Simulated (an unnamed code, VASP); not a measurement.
# Te24Mo11W (Mo0.91W0.09Te2, monoclinic 1T') in two plane-wave programs, part 2 of 2

One calculation is typed for both programs; each brings its own data sets. How far apart do they land? The cell is invented: As first built, before any earlier steps moved the atoms or strained the cell (in the runner's words): 1x3x1 conventional cells of the Te2Mo type (36 atoms: 11 Mo, 24 Te, 1 W); Mo/W share their sites, the best of 600 random draws by like-pair counts in two shells; start lattice of Te2Mo; atoms moved at random by 0.02 A. It may not be a known or stable phase. Of the first pair: The structure shown is the start of the unnamed-code relaxation below; VASP solves that cell, so the two are compared at the walk's first step.

VASP 6.6.1 and the unnamed code.

So far: The starting structure; the unnamed code: relaxation, PBEsol.

## 3. VASP: single point, PBEsol, start cell, pair 1

Level of this step: PBEsol, no spin polarisation; plane waves and PAW (Mo_sv, Te, W); invented cell (VASP).

The same cell, functional, mesh and smearing now go to VASP, with its own data sets.

Lines of VASP's logs that name or quote its potential files are left out.

The input, INCAR:

```
SYSTEM = Te24Mo11W
PREC = Accurate
ENCUT = 520
EDIFF = 1E-06
NELM = 120
ISMEAR = 1
SIGMA = 0.15
LREAL = Auto
ALGO = Normal
GGA = PS
NBANDS = 180
LASPH = .TRUE.
LORBIT = 11
LWAVE = .FALSE.
LCHARG = .FALSE.
ISIF = 2
ISYM = 0
GGA_COMPAT = .FALSE.
KPAR = 4
```

The input, POSCAR:

```
Te24Mo11W
1.0
    6.3300000000      0.0000000000      0.0000000000
    0.0000000000     10.4070000000      0.0000000000
   -0.9467900000      0.0000000000     13.8276200000
Mo Te W
11 24 1
Direct
    0.3211631277      0.2499087153      0.5051411595
    0.1819040550      0.0824637263      0.0069209307
    0.8187661086      0.2498510618      0.9928172744
    0.3183512967      0.5832708754      0.5059872921
    0.6843539896      0.4165945998      0.4933097670
    0.1797869504      0.4154030941      0.0066027270
    0.8187885718      0.5800422792      0.9937067984
    0.3184227395      0.9153646584      0.5054087399
    0.6831857355      0.7504660325      0.4905688759
    0.1812074174      0.7482944172      0.0073331492
    0.8146760419      0.9176035361      0.9918771271
    0.5559553779      0.2524262516      0.3512896652
    0.4414308850      0.0834534448      0.6465610134
    0.5837061493      0.0833189200      0.1036765546
    0.4068888989      0.2518016720      0.8965100285
    0.0976977931      0.2489862592      0.1483190889
    0.9008904100      0.0849908715      0.8493290964
    0.0569215206      0.0833669645      0.3938711072
    0.9460645774      0.2493513981      0.6071977679
    0.5604231335      0.5832324397      0.3510582443
    0.4411271528      0.4152781781      0.6488607584
    0.5844232365      0.4185259921      0.1055134578
    0.4112781916      0.5847698664      0.8988170054
    0.0978826122      0.5866436053      0.1481816827
    0.9006749016      0.4185932545      0.8486276019
    0.0592264372      0.4166714711      0.3948112546
    0.9442400845      0.5835495340      0.6063010120
    0.5594140118      0.9170462189      0.3512824333
    0.4396646537      0.7503795522      0.6446807187
    0.5914956175      0.7499951955      0.1020999999
    0.4128780733      0.9149610839      0.8948322271
    0.0913922865      0.9152301336      0.1488325540
    0.9025742319      0.7505621216      0.8503415628
    0.0579567782      0.7471509561      0.3946666165
    0.9351934884      0.9160565004      0.6036975271
    0.6815360448      0.0844143365      0.4952768445
```

The input, KPOINTS:

```
Points of the shifted mesh
16
Reciprocal
 0.1250000000  0.2500000000  0.2500000000 1
 0.1250000000  0.2500000000  0.7500000000 1
 0.1250000000  0.7500000000  0.2500000000 1
 0.1250000000  0.7500000000  0.7500000000 1
 0.3750000000  0.2500000000  0.2500000000 1
 0.3750000000  0.2500000000  0.7500000000 1
 0.3750000000  0.7500000000  0.2500000000 1
 0.3750000000  0.7500000000  0.7500000000 1
 0.6250000000  0.2500000000  0.2500000000 1
 0.6250000000  0.2500000000  0.7500000000 1
 0.6250000000  0.7500000000  0.2500000000 1
 0.6250000000  0.7500000000  0.7500000000 1
 0.8750000000  0.2500000000  0.2500000000 1
 0.8750000000  0.2500000000  0.7500000000 1
 0.8750000000  0.7500000000  0.2500000000 1
 0.8750000000  0.7500000000  0.7500000000 1
```

Potentials, in the order of the species: Mo_sv, Te and W (PBE family, release 64).

The run is started by

```
$ mpirun -np 4 vasp_std
```

Numbers of over 12 decimals in the logs are rounded to 6 here.

The log of the run:

```text
[banner, memory and clock lines left out]
running    4 mpi-ranks, on    1 nodes
[...]
|                                                                             |
|               ----> ADVICE to this user running VASP <----                  |
|                                                                             |
|     You enforced a specific xc type in the INCAR file but a different       |
|     [... a line on the potential file left out ...]
|     I HOPE YOU KNOW WHAT YOU ARE DOING!                                     |
|                                                                             |

 LDA part: xc-table for (Slater+PW92), standard interpolation
 POSCAR, INCAR and KPOINTS ok, starting setup
[...]
entering main loop
       N       E                     dE             d eps       ncg     rms          rms(c)
DAV:   1     0.246090326738E+04    0.24609E+04   -0.15368E+05  6984   0.151E+03
DAV:   2    -0.335179452638E+02   -0.24944E+04   -0.24210E+04  7040   0.343E+02
DAV:   3    -0.235992675564E+03   -0.20247E+03   -0.19480E+03  7112   0.850E+01
DAV:   4    -0.245239063886E+03   -0.92464E+01   -0.90749E+01  7056   0.167E+01
[...]
DAV:  21    -0.237035658372E+03    0.27682E-05   -0.73734E-06  6512   0.836E-03    0.252E-02
DAV:  22    -0.237035657152E+03    0.12202E-05   -0.17024E-06  3632   0.334E-03    0.132E-02
DAV:  23    -0.237035656899E+03    0.25337E-06   -0.81111E-07  3456   0.179E-03
   1 F= -.23703566E+03 E0= -.23703600E+03  d E =0.102413E-02
```

From OUTCAR (step 3):

```text
  Total       -7.0535445     -8.9190422     -6.1292270     -0.0902009      0.3182421      2.0146499
  in kB      -12.4062718    -15.6874408    -10.7805170     -0.1586516      0.5597466      3.5435084
  external PRESSURE =     -12.9580765 kB  Pullay stress =       0.0000000 kB

 POSITION                                       TOTAL-FORCE (eV/Angst)
 -----------------------------------------------------------------------------------
      1.55470      2.60080      6.98490         0.025572      0.038911      0.395500
      1.14490      0.85820      0.09570        -0.380150     -0.073537      0.002956
      4.24280      2.60020     13.72830        -0.141588      0.127452     -0.403033
      1.53610      6.07010      6.99660         0.479522     -0.213572     -0.025520
      3.86490      4.33550      6.82130        -0.344244      0.109530      0.157705
      1.13180      4.32310      0.09130        -0.159606      0.201170      0.364891
      4.24210      6.03650     13.74060         0.060873      0.247070     -0.539370
      1.53710      9.52620      6.98860         0.139828      0.260740     -0.065508
      3.86010      7.81010      6.78340        -0.475093     -0.280765      0.400270
      1.14010      7.78750      0.10140        -0.207404      0.368153      0.017337
      4.21780      9.54950     13.71530         0.458883      0.034089     -0.217615
      3.18660      2.62700      4.85750         0.212362     -0.223651      0.100249
      2.18210      0.86850      8.94040        -0.103861     -0.088152      0.203366
      3.59670      0.86710      1.43360         0.118762      0.054462     -0.102664
[...]
-----------------------------------------------------------------------------------
    total drift:                               -0.026452     -0.003611      0.019638

  FREE ENERGIE OF THE ION-ELECTRON SYSTEM (eV)
  ---------------------------------------------------
  free  energy   TOTEN  =      -237.0356568987 eV

  energy  without entropy=     -237.0366810259  energy(sigma->0) =     -237.03599827

[... 3 further parts left out ...]
[key lines of the parts left out:]
E-fermi :   8.0889
```

This run has no spin polarisation, so a moment on Mo and W, if there is one, isn't seen. The data set W keeps the semicore shell frozen, which is cheaper and a little less accurate. Methfessel-Paxton smearing is not meant for a cell with a gap.

## 4. Comparison

Known differences besides the potentials themselves: the data sets hold 552 valence electrons in the unnamed code (on its default PAW (the set named soft_2) files) and 304 in VASP; the cutoff is 420 eV in the unnamed code and 520 eV in VASP (PREC = Accurate, projectors in real space); the unnamed code makes its cores anew for this functional, VASP keeps those of its PBE data sets. Total energies have different zeros and are not compared.

Forces on 10 of the 36 atoms, those with the largest forces and the largest differences (eV/Å; atoms numbered as in POSCAR):

```tsv
atom	unnamed code x, y, z	VASP x, y, z
Mo4	0.484, -0.213, -0.020	0.480, -0.214, -0.026
Mo7	0.065, 0.249, -0.543	0.061, 0.247, -0.539
Mo9	-0.481, -0.290, 0.395	-0.475, -0.281, 0.400
Mo11	0.462, 0.032, -0.222	0.459, 0.034, -0.218
Te20	-0.108, -0.092, 0.132	-0.110, -0.092, 0.102
Te21	0.089, 0.114, -0.383	0.094, 0.115, -0.353
Te25	-0.061, -0.187, 0.470	-0.056, -0.187, 0.444
Te29	0.186, -0.058, 0.226	0.190, -0.057, 0.256
Te35	0.559, -0.044, 0.012	0.545, -0.025, 0.013
W36	-0.207, 0.081, -0.870	-0.209, 0.078, -0.862
```

The forces differ by 12 meV/Å r.m.s., which is 5.1 % of the r.m.s. force of 0.232 eV/Å (both taken over all components).

## 5. The unnamed code: relaxation, PBEsol

This run makes the geometry at which the two programs are then compared. The cell compared in this pair holds 896.39 Å³, against 910.91 Å³ for the pair before.

The structure compared here is the end of the unnamed-code relaxation.

This is the run of step 2 again, met here at its other cell.

## 6. VASP: single point, PBEsol, relaxed cell, pair 2

The same cell, functional, mesh and smearing now go to VASP, with its own data sets.

Changes to INCAR since step 3:

```diff
@@ -2,3 +2,3 @@
 PREC = Accurate
-ENCUT = 520
+ENCUT = 600
 EDIFF = 1E-06
```

The input, POSCAR:

```
Te24Mo11W
1.0
    6.2980980000      0.0002110000      0.0596170000
    0.0003470000     10.3286670000      0.0000260000
   -0.8117870000      0.0000030000     13.7721420000
Mo Te W
11 24 1
Direct
    0.3226300000      0.2493800000      0.5070600000
    0.1785800000      0.0833300000      0.0071700000
    0.8185500000      0.2501300000      0.9916100000
    0.3225000000      0.5834600000      0.5067800000
    0.6787800000      0.4175000000      0.4923700000
    0.1786000000      0.4167900000      0.0072900000
    0.8184600000      0.5832700000      0.9917800000
    0.3225300000      0.9172900000      0.5070300000
    0.6787800000      0.7493400000      0.4923200000
    0.1785500000      0.7497100000      0.0073200000
    0.8184500000      0.9165900000      0.9917300000
    0.5622900000      0.2505900000      0.3498500000
    0.4389600000      0.0833400000      0.6502400000
    0.5807100000      0.0834400000      0.1028800000
    0.4162300000      0.2501400000      0.8959700000
    0.0893700000      0.2499800000      0.1491400000
    0.9075500000      0.0833100000      0.8497500000
    0.0582600000      0.0833600000      0.3956000000
    0.9415100000      0.2502000000      0.6034900000
    0.5614100000      0.5833500000      0.3498100000
    0.4391600000      0.4167100000      0.6490800000
    0.5809200000      0.4166600000      0.1030800000
    0.4163600000      0.5832600000      0.8959200000
    0.0894100000      0.5832500000      0.1493800000
    0.9077600000      0.4167900000      0.8497400000
    0.0591900000      0.4165600000      0.3958400000
    0.9423900000      0.5834000000      0.6034700000
    0.5621600000      0.9161000000      0.3497400000
    0.4392400000      0.7500500000      0.6491000000
    0.5807500000      0.7499300000      0.1030500000
    0.4162700000      0.9164700000      0.8960800000
    0.0895200000      0.9166300000      0.1491400000
    0.9077100000      0.7499200000      0.8498200000
    0.0591100000      0.7501200000      0.3957000000
    0.9416300000      0.9164200000      0.6035100000
    0.6772500000      0.0832200000      0.4925000000
```

KPOINTS is that of step 3.

The run is started by

```
$ mpirun -np 4 vasp_std
```

The log of the run:

```text
[banner, memory and clock lines left out]
running    4 mpi-ranks, on    1 nodes
[...]
[... a notice as in an earlier step ...]

 LDA part: xc-table for (Slater+PW92), standard interpolation
 POSCAR, INCAR and KPOINTS ok, starting setup
[...]
entering main loop
       N       E                     dE             d eps       ncg     rms          rms(c)
DAV:   1     0.272443361799E+04    0.27244E+04   -0.16428E+05  6744   0.169E+03
DAV:   2    -0.204645602988E+02   -0.27449E+04   -0.26705E+04  6948   0.369E+02
DAV:   3    -0.235537586410E+03   -0.21507E+03   -0.20672E+03  7200   0.911E+01
DAV:   4    -0.245299436886E+03   -0.97619E+01   -0.95890E+01  6968   0.175E+01
[...]
DAV:  16    -0.237300818062E+03    0.10244E-03   -0.48917E-04  7512   0.586E-02    0.216E-01
DAV:  17    -0.237300815864E+03    0.21971E-05   -0.72182E-05  7280   0.277E-02    0.201E-01
DAV:  18    -0.237300816403E+03   -0.53864E-06   -0.76825E-06  6360   0.944E-03
   1 F= -.23730082E+03 E0= -.23730860E+03  d E =0.233537E-01
```

From OUTCAR (step 6):

```text
  Total        0.1452254      0.2039766      0.3644654     -0.0199293     -0.0024345     -0.0002082
  in kB        0.2595707      0.3645805      0.6514325     -0.0356210     -0.0043514     -0.0003721
  external PRESSURE =       0.4251946 kB  Pullay stress =       0.0000000 kB

 POSITION                                       TOTAL-FORCE (eV/Angst)
 -----------------------------------------------------------------------------------
      1.62042      2.57583      7.00254         0.004718     -0.020982     -0.008372
      1.11892      0.86073      0.10939         0.002995      0.002429     -0.007014
      4.35042      2.58369     13.70540        -0.006041     -0.004201      0.012372
      1.61994      6.02643      6.99869         0.006927     -0.004475     -0.001925
      3.87547      4.31236      6.82147         0.006184     -0.012918      0.006450
      1.11907      4.30492      0.11106         0.003317      0.003350     -0.007580
      4.34983      6.02458     13.70774         0.000202      0.000373      0.008833
      1.62004      9.47445      7.00214         0.012274      0.019609     -0.013219
      3.87562      7.73983      6.82079         0.004354      0.007837      0.006607
      1.11884      7.74354      0.11148         0.002572      0.005418     -0.008390
      4.34992      9.46733     13.70706         0.000369      0.001515      0.002209
      3.25744      2.58838      4.85171         0.004831     -0.013946     -0.006478
      2.23679      0.86089      8.98137         0.031573     -0.001536      0.004018
      3.57388      0.86195      1.45150        -0.011399     -0.007071      0.025067
[...]
-----------------------------------------------------------------------------------
    total drift:                               -0.047351     -0.013030      0.005639

  FREE ENERGIE OF THE ION-ELECTRON SYSTEM (eV)
  ---------------------------------------------------
  free  energy   TOTEN  =      -237.3008164031 eV

  energy  without entropy=     -237.3241701068  energy(sigma->0) =     -237.30860097

[... 1 part as in an earlier step ...]

[... 2 further parts left out ...]
[key lines of the parts left out:]
E-fermi :   8.3262
```

The run ends at a pressure of 0.04 GPa, with forces up to 0.044 eV/Å.

## 7. Side by side

What differs besides the data sets and the points named for the pairs above, as far as they apply: the data sets hold 552 valence electrons in the unnamed code (on its default PAW (the set named soft_2) files) and 304 in VASP; the cutoff is 420 eV in the unnamed code and 600 eV in VASP (PREC = Accurate, projectors in real space); the unnamed code's pressure holds a Pulay correction, VASP's none. Total energies have different zeros and are not compared.

The two programs side by side:

```tsv
quantity	unnamed code	VASP	difference
pressure (GPa)	0.01	0.04	-0.04
```

The largest component of a force difference here is 44 meV/Å. VASP's last cycles still show a density residual of 2e-02, so its state may not be settled.

## 8. Results

- r.m.s. force difference (single point, PBEsol, start cell, pair 1): 5.1 % of the r.m.s. force
- r.m.s. force difference (single point, PBEsol, relaxed cell, pair 2): 13 meV/Å

What this shows: The r.m.s. force difference is 5.1 % of the r.m.s. force (single point, PBEsol, start cell, pair 1), beyond the 3 % picked in this series as the mark of a large difference. The data sets hold unlike numbers of valence electrons (552 in the unnamed code and 304 in VASP), so part of the differences may come from the potentials. What causes the difference of the single point, PBEsol, relaxed cell, pair 2 pair stays open here. How closely two codes agree says nothing of how well the functional describes the real material.

[Lines on the potential files, build, host, timing and source positions are cut from VASP's logs without a mark.]

[Logs are printed without paths, hosts, clocks, repeated set-up lines and the standing remarks that a program may print on its own settings, such as how far it seeks lower states.]

[Hosts, paths, dates, database ids (printed as entryN), source tags and the programs' standing remarks are cut or masked in the printed files.]

[VASP runs that did not converge can be left out without a line of their own.]
